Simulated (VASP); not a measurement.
# NbB2 (P6/mmm) in VASP: notebook

The runs below take NbB2 through relaxation of the atoms, with r2SCAN.

Everything below comes from runs of VASP 6.6.1. Logs are shortened: lines on timing, memory, paths and dates and some standing lists are left out, and cuts for length are marked.

### Step 1. The cell of the first run

Symmetry: P6/mmm, No. 191, hexagonal system. The conventional cell has a = 3.038 Å, b = 3.038 Å, c = 3.259 Å, α = 90.00°, β = 90.00°, γ = 120.00°. Within 3.3 Å of Nb (site symmetry 6/mmm) lie 12 B at 2.39 Å and 8 Nb at 3.04 to 3.26 Å. Within 2.3 Å of B (site symmetry -6m2) lie 3 B at 1.75 Å.

### Step 2. Relaxation of the atoms, r2SCAN

File POSCAR:

```
NbB2
1.0
    3.0376619700      0.0000000000      0.0000000000
   -1.5188309900      2.6306924400      0.0000000000
    0.0000000000      0.0000000000      3.2594166700
Nb B
1 2
Direct
    0.0000000000      0.0000000000      0.0000000000
    0.3333333300      0.6666666700      0.5000000000
    0.6666666700      0.3333333300      0.5000000000
```

File INCAR.step1:

```
SYSTEM = NbB2
ALGO = Normal
EDIFF = 1E-4
ENCUT = 520
GGA = PE
ISMEAR = -1
LASPH = .True.
LCHARG = .False.
LREAL = .False.
LWAVE = .True.
NELM = 80
PREC = Accurate
SIGMA = 0.1
```

File INCAR.step2:

```
SYSTEM = NbB2
ALGO = Normal
EDIFF = 1E-6
EDIFFG = -0.01
ENCUT = 520
IBRION = 2
ISIF = 2
ISMEAR = -1
ISTART = 1
LASPH = .True.
LCHARG = .False.
LMIXTAU = .True.
LREAL = .False.
LWAVE = .False.
METAGGA = R2SCAN
NELM = 80
NSW = 50
PREC = Accurate
SIGMA = 0.1
```

File KPOINTS:

```
k-points
0
Gamma
  12 12 10
  0 0 0
```

Potentials or basis: VASP PAW PBE potentials, release 64 (Nb_sv, B).

On the command line:

```console
> cat potpaw_PBE.64/Nb_sv/POTCAR potpaw_PBE.64/B/POTCAR > POTCAR
> cp INCAR.step1 INCAR
> mpirun -np 1 vasp_std > vasp.out
> cp INCAR.step2 INCAR
> mpirun -np 1 vasp_std > vasp.out
```

OUTCAR:

```text
SYSTEM = NbB2
   EDIFF = 1E-6
   EDIFFG = -0.01
   ENCUT = 520
   IBRION = 2
   ISIF = 2
   ISMEAR = -1
   ISTART = 1
   LASPH = .True.
   LREAL = .False.
   METAGGA = R2SCAN
   NELM = 80
   NSW = 50
   PREC = Accurate

 ion  position               nearest neighbor table
   1  0.000  0.000  0.000-   2 2.39   3 2.39   2 2.39   3 2.39   3 2.39   3 2.39   2 2.39   2 2.39
                             3 2.39   3 2.39   2 2.39   2 2.39
   2  0.333  0.667  0.500-   3 1.75   3 1.75   3 1.75   1 2.39   1 2.39   1 2.39   1 2.39   1 2.39
                             1 2.39
   3  0.667  0.333  0.500-   2 1.75   2 1.75   2 1.75   1 2.39   1 2.39   1 2.39   1 2.39   1 2.39
                             1 2.39

  LATTYP: Found a hexagonal cell.
 ALAT       =     3.0376619700
 C/A-ratio  =     1.0730017698

  Lattice vectors:

 A1 = (   3.0376619700,   0.0000000000,   0.0000000000)
 A2 = (  -1.5188309900,   2.6306924400,   0.0000000000)
 A3 = (   0.0000000000,   0.0000000000,   3.2594166700)

Analysis of symmetry for initial positions (statically):
=====================================================================
 Subroutine PRICEL returns:
 Original cell was already a primitive cell.

 Routine SETGRP: Setting up the symmetry group for a
 hexagonal supercell.

 Subroutine GETGRP returns: Found 24 space group operations
 (whereof 24 operations were pure point group operations)
 out of a pool of 24 trial point group operations.

The static configuration has the point symmetry D_6h.

Analysis of symmetry for dynamics (positions and initial velocities):
=====================================================================
 Subroutine PRICEL returns:
 Original cell was already a primitive cell.

 Routine SETGRP: Setting up the symmetry group for a
 hexagonal supercell.

 Subroutine GETGRP returns: Found 24 space group operations
 (whereof 24 operations were pure point group operations)
 out of a pool of 24 trial point group operations.

The dynamic configuration has the point symmetry D_6h.

 Subroutine INISYM returns: Found 24 space group operations
 (whereof 24 operations are pure point group operations),
 and found     1 'primitive' translations

----------------------------------------------------------------------------------------

                                     Primitive cell

  volume of cell :      26.0465

  direct lattice vectors                    reciprocal lattice vectors
     3.037661970  0.000000000  0.000000000     0.329200553  0.190064028  0.000000000
    -1.518830990  2.630692440  0.000000000     0.000000000  0.380128055  0.000000000
     0.000000000  0.000000000  3.259416670     0.000000000  0.000000000  0.306803364

  length of vectors
     3.037661970  3.037661978  3.259416670     0.380128056  0.380128055  0.306803364

  position of ions in fractional coordinates (direct lattice)
     0.000000000  0.000000000  0.000000000
     0.333333330  0.666666670  0.500000000
     0.666666670  0.333333330  0.500000000

  ion indices of the primitive-cell ions
   primitive index   ion index
                 1           1
                 2           2
                 3           3

----------------------------------------------------------------------------------------

 KPOINTS: k-points

Automatic generation of k-mesh.
 Grid dimensions read from file:
 generate k-points for:   12   12   10

 Generating k-lattice:

  Cartesian coordinates                     Fractional coordinates (reciprocal lattice)
     0.027433379  0.015838669  0.000000000     0.083333333  0.000000000  0.000000000
     0.000000000  0.031677338  0.000000000     0.000000000  0.083333333  0.000000000
     0.000000000  0.000000000  0.030680336     0.000000000  0.000000000  0.100000000

  Length of vectors
     0.031677338  0.031677338  0.030680336

  Shift w.r.t. Gamma in fractional coordinates (k-lattice)
     0.000000000  0.000000000  0.000000000

 Subroutine IBZKPT returns following result:
 ===========================================

 Found    114 irreducible k-points:

 Following reciprocal coordinates:
            Coordinates               Weight
  0.000000  0.000000  0.000000      1.000000
  0.083333  0.000000  0.000000      6.000000
  0.166667  0.000000  0.000000      6.000000
  0.250000  0.000000  0.000000      6.000000
  0.333333  0.000000  0.000000      6.000000
  0.416667  0.000000  0.000000      6.000000
[... 16 lines left out ...]
  0.250000  0.000000  0.100000     12.000000
  0.333333  0.000000  0.100000     12.000000
 [... further k-points ...]
   k-points           NKPTS =    114   k-points in BZ     NKDIM =    114   number of bands    NBANDS=     13
   number of dos      NEDOS =    301   number of ions     NIONS =      3
   total plane-waves  NPLWV =  13824
   dimension x,y,z NGX =    24 NGY =   24 NGZ =   24
   dimension x,y,z NGXF=    48 NGYF=   48 NGZF=   48
   ions per type =               1   2
   NGX,Y,Z   is equivalent  to a cutoff of  13.13, 13.13, 12.24 a.u.
[... 78 lines left out ...]
     10      14.9612      0.00000
     11      14.9612      0.00000
     12      17.0464      0.00000
     13      17.0464      0.00000

 k-point     2 :       0.0833    0.0000    0.0000
  band No.  band energies     occupation
      1     -44.1134      2.00000
      2     -19.6106      2.00000
      3     -19.1381      2.00000
      4     -19.0835      2.00000
      5      -2.0144      2.00000
      6       8.3161      2.00000
      7       8.7660      2.00000
      8       8.8712      2.00000
      9       9.7064      2.00000
     10      14.8771      0.00000
     11      15.3393      0.00000
     12      16.0536      0.00000
     13      16.2884      0.00000

 k-point     3 :       0.1667    0.0000    0.0000
  band No.  band energies     occupation
      1     -44.0904      2.00000
      2     -19.5784      2.00000
      3     -19.3257      2.00000
      4     -19.1251      2.00000
      5      -1.5526      2.00000
      6       7.3441      2.00000
      7       8.8665      2.00000
      8       9.1235      2.00000
      9       9.1471      2.00000
     10      14.6570      0.00002
     11      14.9200      0.00000
     12      15.6269      0.00000
     13      16.1035      0.00000

 k-point     4 :       0.2500    0.0000    0.0000
  band No.  band energies     occupation
      1     -44.0588      2.00000
      2     -19.5740      2.00000
      3     -19.5341      2.00000
      4     -19.1813      2.00000
      5      -0.8373      2.00000
      6       6.1461      2.00000
      7       8.5169      2.00000
      8       8.9275      2.00000
      9       9.2684      2.00000
     10      14.3767      0.00034
     11      14.4944      0.00011
     12      15.4752      0.00000
     13      16.3994      0.00000

 k-point     5 :       0.3333    0.0000    0.0000
  band No.  band energies     occupation
      1     -44.0270      2.00000
      2     -19.8141      2.00000
      3     -19.4894      2.00000
      4     -19.2370      2.00000
      5       0.0719      2.00000
      6       4.8961      2.00000
      7       8.0315      2.00000
      8       8.9052      2.00000
      9       9.0243      2.00000
     10      14.1164      0.00462
     11      15.0807      0.00000
     12      15.7719      0.00000
     13      15.9699      0.00000
[... 257 lines left out ...]
 k-point    22 :       0.1667    0.0000    0.1000
  band No.  band energies     occupation
      1     -44.0874      2.00000
      2     -19.6245      2.00000
      3     -19.3204      2.00000
      4     -19.1210      2.00000
      5      -1.3914      2.00000
      6       7.3636      2.00000
      7       8.2666      2.00000
      8       8.8894      2.00000
      9       9.8888      2.00000
     10      13.8901      0.04355
     11      14.3475      0.00046
     12      16.3170      0.00000
     13      16.6310      0.00000

 k-point    23 :       0.2500    0.0000    0.1000
  band No.  band energies     occupation
      1     -44.0559      2.00000
      2     -19.5855      2.00000
      3     -19.5603      2.00000
      4     -19.1769      2.00000
      5      -0.7041      2.00000
      6       6.0969      2.00000
      7       8.2569      2.00000
      8       8.8267      2.00000
      9       9.4755      2.00000
     10      13.9288      0.02979
     11      14.2066      0.00188
     12      16.1345      0.00000
     13      16.7889      0.00000

 k-point    24 :       0.3333    0.0000    0.1000
  band No.  band energies     occupation
      1     -44.0241      2.00000
      2     -19.8073      2.00000
      3     -19.5310      2.00000
      4     -19.2321      2.00000
      5       0.1697      2.00000
      6       4.8011      2.00000
      7       8.0977      2.00000
      8       8.6809      2.00000
      9       9.0580      2.00000
     10      14.1679      0.00276
     11      14.6035      0.00004
     12      16.1298      0.00000
     13      16.4427      0.00000

 [... further k-points ...]

------------------------ aborting loop because EDIFF is reached ----------------------------------------

  FORCE on cell =-STRESS in cart. coord.  units (eV):
  Direction    XX          YY          ZZ          XY          YZ          ZX
  --------------------------------------------------------------------------------------
  -------------------------------------------------------------------------------------
  Total        3.4579830      3.4579830      3.0847928     -0.0000000      0.0000000     -0.0000000
  in kB      212.7081006    212.7081016    189.7523594     -0.0000004      0.0000000     -0.0000000
  external PRESSURE =     205.0561872 kB  Pullay stress =       0.0000000 kB

 VOLUME and BASIS-vectors are now :
 -----------------------------------------------------------------------------
  energy-cutoff  :      520.00
  volume of cell :       26.05
      direct lattice vectors                 reciprocal lattice vectors
     3.037661970  0.000000000  0.000000000     0.329200553  0.190064028  0.000000000
    -1.518830990  2.630692440  0.000000000     0.000000000  0.380128055  0.000000000
     0.000000000  0.000000000  3.259416670     0.000000000  0.000000000  0.306803364

 POSITION                                       TOTAL-FORCE (eV/Angst)
 -----------------------------------------------------------------------------------
      0.00000      0.00000      0.00000        -0.000000      0.000000      0.000000
     -0.00000      1.75379      1.62971         0.000000     -0.000000      0.000000
      1.51883      0.87690      1.62971        -0.000000     -0.000000     -0.000000
 -----------------------------------------------------------------------------------
    total drift:                                0.000000     -0.000000     -0.000000

  FREE ENERGIE OF THE ION-ELECTRON SYSTEM (eV)
  ---------------------------------------------------
  free  energy   TOTEN  =       -41.7141755946 eV

  energy  without entropy=      -41.6863362867  energy(sigma->0) =      -41.70025594

 reached required accuracy - stopping structural energy minimisation
```

Wall time 80 s (1 thread of Intel Xeon Platinum 8488C (Sapphire Rapids), shared host); peak memory 0.17 GiB.

What came out:

* Free energy: -41.7142 eV
* Pressure after relaxing: 20.5 GPa
* Band gap on the k mesh: zero (an odd number of electrons rules out a gap without spin polarisation)

Final structure:
```yaml
crystal:
  lattice:
    - [3.03766, 0.00000, 0.00000]
    - [-1.51883, 2.63069, 0.00000]
    - [0.00000, 0.00000, 3.25942]
  atoms:
    - { symbol: Nb, position: [0.00000, 0.00000, 0.00000] }
    - { symbol: B, position: [0.33333, 0.66667, 0.50000] }
    - { symbol: B, position: [0.66667, 0.33333, 0.50000] }
```

Caveat: the highest band is partly filled, so the run has too few bands; the PAW data sets were made with another functional, which shifts forces and pressure a little; an odd number of electrons without spin polarisation forces a metal; a magnetic or distorted state may lie lower.

### Step 3. Relaxation of the atoms, r2SCAN

This run uses another cell than the first one, of 9.42 Å³/atom.

File POSCAR:

```
NbB2
1.0
    3.1215015200      0.0000000000      0.0000000000
   -1.5607507600      2.7032996100      0.0000000000
    0.0000000000      0.0000000000      3.3493766500
Nb B
1 2
Direct
    0.0000000000      0.0000000000      0.0000000000
    0.3333333300      0.6666666700      0.5000000000
    0.6666666700      0.3333333300      0.5000000000
```

File INCAR.step1:

```
SYSTEM = NbB2
PREC     = Accurate       ! precision mode
ENCUT    = 520            ! plane-wave cutoff, eV
ISMEAR   = -1             ! smearing method
SIGMA    = 0.1            ! smearing width, eV
LREAL    = .False.        ! projectors in reciprocal space
LASPH    = .True.         ! aspherical terms in the spheres
NELM     = 80             ! most SCF steps
GGA      = PE             ! functional
ALGO     = Normal         ! electronic algorithm
EDIFF    = 1E-4           ! SCF threshold, eV
LWAVE    = .True.         ! write WAVECAR
LCHARG   = .False.        ! write CHGCAR
```

File INCAR.step2:

```
SYSTEM = NbB2
PREC     = Accurate       ! precision mode
ENCUT    = 520            ! plane-wave cutoff, eV
EDIFF    = 1E-6           ! SCF threshold, eV
ISMEAR   = -1             ! smearing method
SIGMA    = 0.1            ! smearing width, eV
LREAL    = .False.        ! projectors in reciprocal space
LASPH    = .True.         ! aspherical terms in the spheres
NELM     = 80             ! most SCF steps
ALGO     = Normal         ! electronic algorithm
ISIF     = 2              ! what is computed and relaxed
LWAVE    = .False.        ! write WAVECAR
LCHARG   = .False.        ! write CHGCAR
METAGGA  = R2SCAN         ! meta-GGA
LMIXTAU  = .True.       
IBRION   = 2              ! ionic algorithm
NSW      = 50             ! ionic steps
EDIFFG   = -0.01          ! ionic threshold
ISTART   = 1
```

File KPOINTS:

```
regular mesh
0
Gamma
  12 12 10
  0 0 0
```

Potentials or basis: VASP PAW PBE potentials, release 64 (Nb_sv, B).

On the command line:

```console
> cat potpaw_PBE.64/Nb_sv/POTCAR potpaw_PBE.64/B/POTCAR > POTCAR
> cp INCAR.step1 INCAR
> mpirun -np 1 vasp_std > vasp.out
> cp INCAR.step2 INCAR
> mpirun -np 1 vasp_std > vasp.out
```

Wall time 2.5 min (1 thread of AMD EPYC (Zen 3), shared host); peak memory 0.15 GiB.

Results (log left out):

- Free energy: -41.8047 eV
- Pressure after relaxing: -5.9 GPa
- Band gap on the k mesh: zero (an odd number of electrons rules out a gap without spin polarisation)

Stress tensor (GPa, compression positive):
```
-5.99  0.00  0.00
 0.00 -5.99  0.00
 0.00  0.00 -5.61
```

Final structure:
```
Nb B
1.0
     3.12150    0.00000    0.00000
    -1.56075    2.70330    0.00000
     0.00000    0.00000    3.34938
Nb B
1 2
Direct
  0.00000 0.00000 0.00000
  0.33333 0.66667 0.50000
  0.66667 0.33333 0.50000
```

Levels at points of the mesh, in eV from the Fermi level:
| k point | band 7 | band 8 | band 9 | band 10 | band 11 | band 12 |
| --- | --- | --- | --- | --- | --- | --- |
| (0.00, 0.00, 0.00) | -4.43 | -4.35 | -3.44 | 1.26 | 1.26 | 3.20 |
| (0.50, 0.00, 0.00) | -5.42 | -4.54 | -4.46 | 0.30 | 1.75 | 2.60 |
| (0.00, 0.00, 0.50) | -2.03 | -2.03 | -1.80 | -1.80 | -1.19 | -1.19 |
| (0.50, 0.00, 0.50) | -6.47 | -6.01 | -3.74 | 2.16 | 2.96 | 3.54 |

Caveat: the highest band is partly filled, so the run has too few bands; the PAW data sets were made with another functional, which shifts forces and pressure a little; an odd number of electrons without spin polarisation forces a metal; a magnetic or distorted state may lie lower.

### Step 4. Relaxation of the atoms, r2SCAN

This run uses another cell than the first one, of 9.24 Å³/atom.

File POSCAR:

```
NbB2
1.0
    3.1009647300      0.0000000000      0.0000000000
   -1.5504823700      2.6855142300      0.0000000000
    0.0000000000      0.0000000000      3.3273406400
Nb B
1 2
Direct
    0.0000000000      0.0000000000      0.0000000000
    0.3333333300      0.6666666700      0.5000000000
    0.6666666700      0.3333333300      0.5000000000
```

File INCAR.step1:

```
  PREC = Accurate
  ENCUT = 520
  ISMEAR = -1
  SIGMA = 0.1
  LREAL = False
  LASPH = True
  NELM = 60
  GGA = PE
  ALGO = Normal
  EDIFF = 1E-4
  LWAVE = True
  LCHARG = False
```

File INCAR.step2:

```
  PREC = Accurate
  ENCUT = 520
  EDIFF = 1E-6
  ISMEAR = -1
  SIGMA = 0.1
  LREAL = False
  LASPH = True
  NELM = 60
  ALGO = Normal
  ISIF = 2
  LWAVE = False
  LCHARG = False
  METAGGA = R2SCAN
  LMIXTAU = True
  IBRION = 2
  NSW = 50
  EDIFFG = -0.01
  ISTART = 1
```

File KPOINTS:

```
Automatic mesh
0
Gamma
  12 12 10
```

On the command line:

```console
> cat potpaw_PBE.64/Nb_sv/POTCAR potpaw_PBE.64/B/POTCAR > POTCAR
> cp INCAR.step1 INCAR
> mpirun -np 1 vasp_std > vasp.out
> cp INCAR.step2 INCAR
> mpirun -np 1 vasp_std > vasp.out
```

It took 1.9 min on 1 thread of Intel Xeon 8481C, shared host; peak memory 0.18 GiB.

Results (log left out):

| Quantity | Value |
| --- | --- |
| Free energy | -41.8151 eV |
| Pressure after relaxing | -0.2 GPa |
| Band gap on the k mesh | zero (an odd number of electrons rules out a gap without spin polarisation) |

Stress tensor (GPa, compression positive):
```
-0.13  0.00  0.00
 0.00 -0.13  0.00
 0.00  0.00 -0.39
```

Final structure:
```xyz
3
Lattice="3.1010 0.0000 0.0000 -1.5505 2.6855 0.0000 0.0000 0.0000 3.3273" Properties=species:S:1:pos:R:3 pbc="T T T"
Nb    0.0000    0.0000    0.0000
B     0.0000    1.7903    1.6637
B     1.5505    0.8952    1.6637
```

Levels at points of the mesh, in eV from the Fermi level:
```
           k point  band 6  band 7  band 8  band 9  band 10  band 11  band 12  band 13
(0.00, 0.00, 0.00)   -4.52   -4.52   -4.45   -3.46     1.30     1.30     3.28     3.28
(0.50, 0.00, 0.00)  -10.59   -5.53   -4.64   -4.52     0.31     1.76     2.68     3.32
(0.00, 0.00, 0.50)   -9.12   -2.07   -2.07   -1.84    -1.84    -1.22    -1.22     0.67
(0.50, 0.00, 0.50)   -8.79   -6.58   -6.13   -3.74     2.23     3.05     3.62     5.20
```

Caveat: the highest band is partly filled, so the run has too few bands; the PAW data sets were made with another functional, which shifts forces and pressure a little; an odd number of electrons without spin polarisation forces a metal; a magnetic or distorted state may lie lower.

### Step 5. The runs side by side

| cell | gap on the mesh (eV) | pressure (GPa) |
| --- | --- | --- |
| atoms relaxed from a = 3.038, b = 3.038, c = 3.259 Å, angles 90.0, 90.0, 120.0°, 3 atoms | none | 20.5 |
| atoms relaxed from a = 3.122, b = 3.122, c = 3.349 Å, angles 90.0, 90.0, 120.0°, 3 atoms | none | -5.9 |
| atoms relaxed from a = 3.101, b = 3.101, c = 3.327 Å, angles 90.0, 90.0, 120.0°, 3 atoms | none | -0.2 |

Alike in all rows: task relaxation of the atoms; level r2SCAN; potentials or basis VASP PAW PBE potentials, release 64 (Nb_sv, B); no spin polarisation; k mesh 12 × 12 × 10; cutoff (eV) 520; smearing fermi-dirac 0.1 eV.

Caveats: the highest band is partly filled, so the run has too few bands; the PAW data sets were made with another functional, which shifts forces and pressure a little; an odd number of electrons without spin polarisation forces a metal; a magnetic or distorted state may lie lower.

Total energies depend on the potentials used, so only differences within one code and one set of settings carry meaning.
